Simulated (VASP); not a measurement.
PdPt:

```
Pt Pd
1.0
     1.38340    0.79871    4.56037
    -1.38340    0.79871    4.56037
     0.00000   -1.59741    4.56037
Pt Pd
1 1
Direct
  0.50000 0.50000 0.50000
  0.00000 0.00000 0.00000
```

The cell comes from a database or a generator and needn't be the stable form of this composition.

| Item | Value |
| --- | --- |
| Program | VASP 6.6.1 |
| Task | relaxation of cell and atoms |
| Functional | PBE |
| Potentials or basis | VASP PAW PBE potentials, release 64 (Pt, Pd) |
| Cutoff | 600 eV |
| k mesh | 11 × 11 × 11 |
| Occupations | fermi-dirac, width 0.05 eV |
| Spin | no spin polarisation |

At the start: pressure 4.0 GPa; volume 15.12 Å³/atom.

Question: Where does the relaxation end?

Answer: Over 9 steps the energy falls by 3.6 meV/atom and the volume is 15.39 Å³/atom (+1.8 %); space group R-3m (No. 166, to 0.05 Å).

The path:
```tsv
step	energy change (eV)	largest force (eV/Å)	pressure (GPa)	volume (Å³)
1	0.0000	0.0000	3.95	30.23
2	0.0173	0.0000	-6.76	31.89
3	-0.0069	0.0000	-0.11	30.80
4	-0.0069	0.0000	-0.04	30.79
5	-0.0072	0.0000	0.02	30.77
6	-0.0073	0.0000	0.06	30.77
7	-0.0073	0.0000	0.06	30.77
8	-0.0073	0.0000	-0.09	30.79
9	-0.0073	0.0000	0.01	30.77
```

Final structure:
```
Pt Pd
1.0
     1.39531    0.80558    4.56291
    -1.39531    0.80558    4.56291
     0.00000   -1.61116    4.56291
Pt Pd
1 1
Direct
  0.50000 0.50000 0.50000
  0.00000 0.00000 0.00000
```

Cost: the PBE cell relaxation behind this (2 atoms in its input) took 19 min on one MPI rank of Intel Xeon Platinum 8488C (Sapphire Rapids). Command: `mpirun -np 1 vasp_std > vasp.out`. The host was shared with other jobs.
